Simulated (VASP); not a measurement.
# SrCuSn2 (Cmcm) in VASP: single point with r2SCAN

Aim: the single point of SrCuSn2 with r2SCAN.

Everything below comes from runs of VASP 6.6.1. Logs are shortened: lines on timing, memory, paths and dates and some standing lists are left out, and cuts for length are marked.

### 1 The cell of the first run

Symmetry: Cmcm, No. 63, orthorhombic system. The conventional cell has a = 4.729 Å, b = 19.707 Å, c = 4.634 Å, α = 90.00°, β = 90.00°, γ = 90.00°. Sr (site symmetry m2m) has 10 Sn at 3.55 to 3.82 Å and 5 Cu at 3.57 to 4.23 Å and 6 Sr at 4.63 to 4.86 Å within 4.9 Å. Cu (site symmetry m2m) has 5 Sn at 2.63 to 2.77 Å and 4 Sr at 3.57 Å within 3.6 Å. Sn (site symmetry m2m) has 1 Cu at 2.63 Å and 2 Sn at 2.88 Å and 4 Sr at 3.55 Å within 3.6 Å. Sn (site symmetry m2m) has 4 Cu at 2.73 to 2.77 Å and 4 Sn at 3.31 Å and 4 Sr at 3.63 to 3.65 Å within 3.7 Å.

### 2 Single point, r2SCAN

File POSCAR:

```
SrCuSn2
1.0
    2.3646321800     -9.8535763200      0.0000000000
    2.3646321800      9.8535763200      0.0000000000
    0.0000000000      0.0000000000      4.6343238300
Sr Cu Sn
2 2 4
Direct
    0.6085123620      0.3914876380      0.2500000000
    0.3914876380      0.6085123620      0.7500000000
    0.8232901692      0.1767098308      0.2500000000
    0.1767098308      0.8232901692      0.7500000000
    0.9565449150      0.0434550850      0.2500000000
    0.0434550850      0.9565449150      0.7500000000
    0.2497316503      0.7502683497      0.2500000000
    0.7502683497      0.2497316503      0.7500000000
```

File INCAR.step1:

```
  PREC = Accurate
  ENCUT = 660
  ISMEAR = -1
  SIGMA = 0.1
  LREAL = False
  LASPH = True
  NELM = 120
  NBANDS = 59
  GGA = PE
  ALGO = Normal
  EDIFF = 1E-5
  LWAVE = True
  LCHARG = False
  GGA_COMPAT = False
  KPAR = 4
```

File INCAR.step2:

```
  PREC = Accurate
  ENCUT = 660
  EDIFF = 1E-6
  ISMEAR = -1
  SIGMA = 0.1
  LREAL = False
  LASPH = True
  NELM = 120
  ALGO = Normal
  ISIF = 2
  LWAVE = False
  LCHARG = True
  METAGGA = R2SCAN
  LMIXTAU = True
  LVHAR = True
  NBANDS = 59
  ISTART = 1
  GGA_COMPAT = False
  KPAR = 4
```

File KPOINTS:

```
regular mesh
0
Gamma
  7 7 7
```

Potentials or basis: VASP PAW PBE potentials, release 64 (Sr_sv, Cu, Sn_d).

Launch:

```sh
$ cat potpaw_PBE.64/Sr_sv/POTCAR potpaw_PBE.64/Cu/POTCAR potpaw_PBE.64/Sn_d/POTCAR > POTCAR
$ cp INCAR.step1 INCAR
$ mpirun -np 4 vasp_std > vasp.out
$ cp INCAR.step2 INCAR
$ mpirun -np 4 vasp_std > vasp.out
```

OUTCAR:

```text
PREC = Accurate
   ENCUT = 660
   EDIFF = 1E-6
   ISMEAR = -1
   LREAL = False
   LASPH = True
   NELM = 120
   ISIF = 2
   METAGGA = R2SCAN
   ISTART = 1

 ion  position               nearest neighbor table
   1  0.609  0.391  0.250-   6 3.55   6 3.55   6 3.55   6 3.55   4 3.57   4 3.57   4 3.57   4 3.57
                             8 3.63   8 3.63   7 3.65   7 3.65   5 3.82   5 3.82   2 4.86   2 4.86
   2  0.391  0.609  0.750-   5 3.55   5 3.55   5 3.55   5 3.55   3 3.57   3 3.57   3 3.57   3 3.57
                             7 3.63   7 3.63   8 3.65   8 3.65   6 3.82   6 3.82   1 4.86   1 4.86
   3  0.823  0.177  0.250-   5 2.63   8 2.73   8 2.73   7 2.77   7 2.77   2 3.57   2 3.57   2 3.57
                             2 3.57
   4  0.177  0.823  0.750-   6 2.63   7 2.73   7 2.73   8 2.77   8 2.77   1 3.57   1 3.57   1 3.57
                             1 3.57
   5  0.957  0.043  0.250-   3 2.63   6 2.88   6 2.88   2 3.55   2 3.55   2 3.55   2 3.55   1 3.82
                             1 3.82
   6  0.043  0.957  0.750-   4 2.63   5 2.88   5 2.88   1 3.55   1 3.55   1 3.55   1 3.55   2 3.82
                             2 3.82
   7  0.250  0.750  0.250-   4 2.73   4 2.73   3 2.77   3 2.77   8 3.31   8 3.31   8 3.31   8 3.31
                             2 3.63   2 3.63   1 3.65   1 3.65
   8  0.750  0.250  0.750-   3 2.73   3 2.73   4 2.77   4 2.77   7 3.31   7 3.31   7 3.31   7 3.31
                             1 3.63   1 3.63   2 3.65   2 3.65

  LATTYP: Found a base centered orthorhombic cell.
 ALAT       =     4.7292643600
 B/A-ratio  =     4.1670651374
 C/A-ratio  =     0.9799248841

  Lattice vectors:

 A1 = (   2.3646321800,  -9.8535763200,   0.0000000000)
 A2 = (   2.3646321800,   9.8535763200,   0.0000000000)
 A3 = (   0.0000000000,   0.0000000000,   4.6343238300)

Analysis of symmetry for initial positions (statically):
=====================================================================
 Subroutine PRICEL returns:
 Original cell was already a primitive cell.

 Routine SETGRP: Setting up the symmetry group for a
 base centered orthorhombic supercell.

 Subroutine GETGRP returns: Found  8 space group operations
 (whereof  4 operations were pure point group operations)
 out of a pool of  8 trial point group operations.

The static configuration has the point symmetry C_2h.
 The point group associated with its full space group is D_2h.

Analysis of symmetry for dynamics (positions and initial velocities):
=====================================================================
 Subroutine PRICEL returns:
 Original cell was already a primitive cell.

 Routine SETGRP: Setting up the symmetry group for a
 base centered orthorhombic supercell.

 Subroutine GETGRP returns: Found  8 space group operations
 (whereof  4 operations were pure point group operations)
 out of a pool of  8 trial point group operations.

The dynamic configuration has the point symmetry C_2h.
 The point group associated with its full space group is D_2h.

 Subroutine INISYM returns: Found  8 space group operations
 (whereof  4 operations are pure point group operations),
 and found     1 'primitive' translations

----------------------------------------------------------------------------------------

                                     Primitive cell

  volume of cell :     215.9603

  direct lattice vectors                    reciprocal lattice vectors
     2.364632180 -9.853576320  0.000000000     0.211449376 -0.050742998  0.000000000
     2.364632180  9.853576320  0.000000000     0.211449376  0.050742998  0.000000000
     0.000000000  0.000000000  4.634323830     0.000000000  0.000000000  0.215781209

  length of vectors
    10.133333688 10.133333688  4.634323830     0.217452732  0.217452732  0.215781209

  position of ions in fractional coordinates (direct lattice)
     0.608512362  0.391487638  0.250000000
     0.391487638  0.608512362  0.750000000
     0.823290169  0.176709831  0.250000000
     0.176709831  0.823290169  0.750000000
     0.956544915  0.043455085  0.250000000
     0.043455085  0.956544915  0.750000000
     0.249731650  0.750268350  0.250000000
     0.750268350  0.249731650  0.750000000

  ion indices of the primitive-cell ions
   primitive index   ion index
                 1           1
                 2           2
                 3           3
                 4           4
                 5           5
                 6           6
                 7           7
                 8           8

----------------------------------------------------------------------------------------

 KPOINTS: regular mesh

Automatic generation of k-mesh.
 Grid dimensions read from file:
 generate k-points for:    7    7    7

 Generating k-lattice:

  Cartesian coordinates                     Fractional coordinates (reciprocal lattice)
     0.030207054 -0.007249000  0.000000000     0.142857143  0.000000000  0.000000000
     0.030207054  0.007249000  0.000000000     0.000000000  0.142857143  0.000000000
     0.000000000  0.000000000  0.030825887     0.000000000  0.000000000  0.142857143

  Length of vectors
     0.031064676  0.031064676  0.030825887

  Shift w.r.t. Gamma in fractional coordinates (k-lattice)
     0.000000000  0.000000000  0.000000000

 Subroutine IBZKPT returns following result:
 ===========================================

 Found     64 irreducible k-points:

 Following reciprocal coordinates:
            Coordinates               Weight
  0.000000  0.000000  0.000000      1.000000
  0.142857  0.000000  0.000000      4.000000
  0.285714  0.000000  0.000000      4.000000
  0.428571  0.000000  0.000000      4.000000
  0.142857  0.142857  0.000000      2.000000
  0.285714  0.142857  0.000000      4.000000
[... 16 lines left out ...]
  0.428571  0.142857  0.142857      8.000000
 -0.428571  0.142857  0.142857      8.000000
 [... further k-points ...]
   k-points           NKPTS =     64   k-points in BZ     NKDIM =     64   number of bands    NBANDS=     59
   number of dos      NEDOS =    301   number of ions     NIONS =      8
   total plane-waves  NPLWV = 324000
   dimension x,y,z NGX =    90 NGY =   90 NGZ =   40
   dimension x,y,z NGXF=   180 NGYF=  180 NGZF=   80
   ions per type =               2   2   4
   NGX,Y,Z   is equivalent  to a cutoff of  14.77, 14.77, 14.35 a.u.
   NGXF,Y,Z  is equivalent  to a cutoff of  29.53, 29.53, 28.70 a.u.
 SYSTEM =  unknown system
   PREC   = accura    normal or accurate (medium, high low for compatibility)
   ISTART =      1    job   : 0-new  1-cont  2-samecut
   ICHARG =      0    charge: 1-file 2-atom 10-const
   ISPIN  =      1    spin polarized calculation?
   LNONCOLLINEAR =      F non collinear calculations
   LSORBIT =      F    spin-orbit coupling
   LASPH  =      T    aspherical Exc in radial PAW
   ENCUT  =  660.0 eV  48.51 Ry    6.96 a.u.  21.23 21.23  9.71*2*pi/ulx,y,z
   NELM   =    120;   NELMIN=  2; NELMDL=  0     # of ELM steps
   EDIFF  = 0.1E-05   stopping-criterion for ELM
   LREAL  =      F    real-space projection
[... 7 lines left out ...]
   TEBEG  =    0.0;   TEEND  =   0.0 temperature during run
   PSTRESS=    0.0 pullay stress
   NELECT =      98.0000    total number of electrons
   NUPDOWN=      -1.0000    fix difference up-down
   EMIN   =  10.00;   EMAX   =-10.00  energy-range for DOS
   EFERMI =   0.00;   METHOD = LEGACY
   ISMEAR =    -1;   SIGMA  =   0.10  broadening in eV -4-tet -1-fermi 0-gaus
   EFERMI_NEDOS =   21; number of points for ismear=-14 and -15
   IALGO  =     38    algorithm
   IMIX   =      4    mixing-type and parameters
     AMIX     =   0.40;   BMIX     =  1.00
     AMIX_MAG =   1.60;   BMIX_MAG =  1.00
  volume/ion in A,a.u.               =      27.00       182.17
  Fermi-wavevector in a.u.,A,eV,Ry     =   1.258034  2.377339 21.533240  1.582649
  Thomas-Fermi vector in A             =   2.391663
   LORBIT       =      0    0 simple, 1 ext, 2 COOP (PROOUT), +10 PAW based schemes
   METAGGA = R2SCAN    functional components
   LHFCALC =     F    Hartree Fock is set to
   AEXX    =    0.0000 exact exchange contribution
   IVDW    =     0    specifies the selected vdW correction
   LEPSILON=     F    determine dielectric tensor
   LRPA    =     F    only Hartree local field effects (RPA)
 non-spin polarized calculation
  energy-cutoff  :      660.00
  volume of cell :      215.96
 maximum number of plane-waves:      8345
 NGX is ok and might be reduce to    90
   NGX = 43   NGY = 43   NGZ = 19

 number of electron      97.9999998 magnetization

 Free energy of the ion-electron system (eV)
  ---------------------------------------------------
  ext. energy  EPLUGINS =         0.00000000
  ---------------------------------------------------
  free energy    TOTEN  =      -154.54759317 eV

  energy without entropy =     -154.44970642  energy(sigma->0) =     -154.49864980

 E-fermi :   5.5537     XC(G=0): -10.4336

 val. band max:        5.5498159976   @ k =   0.2857   0.2857   0.0000
 cond. band min:       5.5589779498   @ k =  -0.4286   0.1429   0.2857
 fundamental gap:      0.0091619522
 Fermi energy:         5.5536661304

 k-point     1 :       0.0000    0.0000    0.0000
  band No.  band energies     occupation
      1     -31.6930      2.00000
      2     -31.6922      2.00000
      3     -16.4777      2.00000
      4     -16.4503      2.00000
      5     -16.4293      2.00000
      6     -16.3360      2.00000
[... 51 lines left out ...]
     58       9.6392      0.00000
     59       9.7397      0.00000

 k-point     2 :       0.1429    0.0000    0.0000
  band No.  band energies     occupation
      1     -31.6928      2.00000
      2     -31.6920      2.00000
      3     -16.4640      2.00000
      4     -16.4502      2.00000
      5     -16.4215      2.00000
      6     -16.3361      2.00000
[... 51 lines left out ...]
     58       9.3848      0.00000
     59       9.4074      0.00000

 k-point     3 :       0.2857    0.0000    0.0000
  band No.  band energies     occupation
      1     -31.6922      2.00000
      2     -31.6915      2.00000
      3     -16.4500      2.00000
      4     -16.4254      2.00000
      5     -16.4002      2.00000
      6     -16.3362      2.00000
[... 1238 lines left out ...]
      5     -16.3678      2.00000
      6     -16.3394      2.00000
[... 51 lines left out ...]
     58       9.8204      0.00000
     59       9.9101      0.00000

 k-point    24 :      -0.4286    0.1429    0.1429
  band No.  band energies     occupation
      1     -31.6919      2.00000
      2     -31.6912      2.00000
      3     -16.4511      2.00000
      4     -16.4222      2.00000
      5     -16.3948      2.00000
      6     -16.3226      2.00000
[... 51 lines left out ...]
     58       9.6347      0.00000
     59       9.6980      0.00000

 [... further k-points ...]
[... 5 lines left out ...]
  --------------------------------------------------------------------------------------
  -------------------------------------------------------------------------------------
  Total       -3.1247069     -3.8051186     -3.8284792      0.0000000      0.0000000      0.0000000
  in kB      -23.1817392    -28.2296128    -28.4029223      0.0000000      0.0000000      0.0000000
  external PRESSURE =     -26.6047581 kB  Pullay stress =       0.0000000 kB

 VOLUME and BASIS-vectors are now :
 -----------------------------------------------------------------------------
  energy-cutoff  :      660.00
  volume of cell :      215.96
      direct lattice vectors                 reciprocal lattice vectors
     2.364632180 -9.853576320  0.000000000     0.211449376 -0.050742998  0.000000000
     2.364632180  9.853576320  0.000000000     0.211449376  0.050742998  0.000000000
     0.000000000  0.000000000  4.634323830     0.000000000  0.000000000  0.215781209

 POSITION                                       TOTAL-FORCE (eV/Angst)
 -----------------------------------------------------------------------------------
      2.36463     -2.13847      1.15858         0.000000      0.006785      0.000000
      2.36463      2.13847      3.47574         0.000000     -0.006785      0.000000
      2.36463     -6.37113      1.15858         0.000000     -0.005689      0.000000
      2.36463      6.37113      3.47574         0.000000      0.005689      0.000000
      2.36463     -8.99720      1.15858         0.000000     -0.011211     -0.000000
      2.36463      8.99720      3.47574         0.000000      0.011211      0.000000
      2.36463      4.93208      1.15858         0.000000      0.000201      0.000000
      2.36463     -4.93208      3.47574         0.000000     -0.000201     -0.000000
 -----------------------------------------------------------------------------------
    total drift:                               -0.000000      0.000000     -0.000000

  FREE ENERGIE OF THE ION-ELECTRON SYSTEM (eV)
  ---------------------------------------------------
  free  energy   TOTEN  =      -154.5475931725 eV

  energy  without entropy=     -154.4497064244  energy(sigma->0) =     -154.49864980
```

Run time: 33 min. Hardware: 4 MPI ranks of AMD EPYC 9R45 (Zen 5), shared host; peak memory 1.4 GiB.

What came out:

```yaml
Free_energy: -154.5476 eV
Pressure: -2.7 GPa
Largest_force: 0.011 eV/Å
Band_gap_on_the_k_mesh: zero (bands 49 and 50 overlap by 1.64 eV)
```

Forces in eV/Å, atoms in the order of the input:
```
Sr   0.000  0.007  0.000
Sr   0.000 -0.007  0.000
Cu   0.000 -0.006  0.000
Cu   0.000  0.006  0.000
Sn   0.000 -0.011  0.000
Sn   0.000  0.011  0.000
Sn   0.000  0.000  0.000
Sn   0.000  0.000  0.000
```

Caveat: the PAW data sets were made with another functional, which shifts forces and pressure a little; spin-orbit coupling is left out, which moves the levels of the heavy elements.
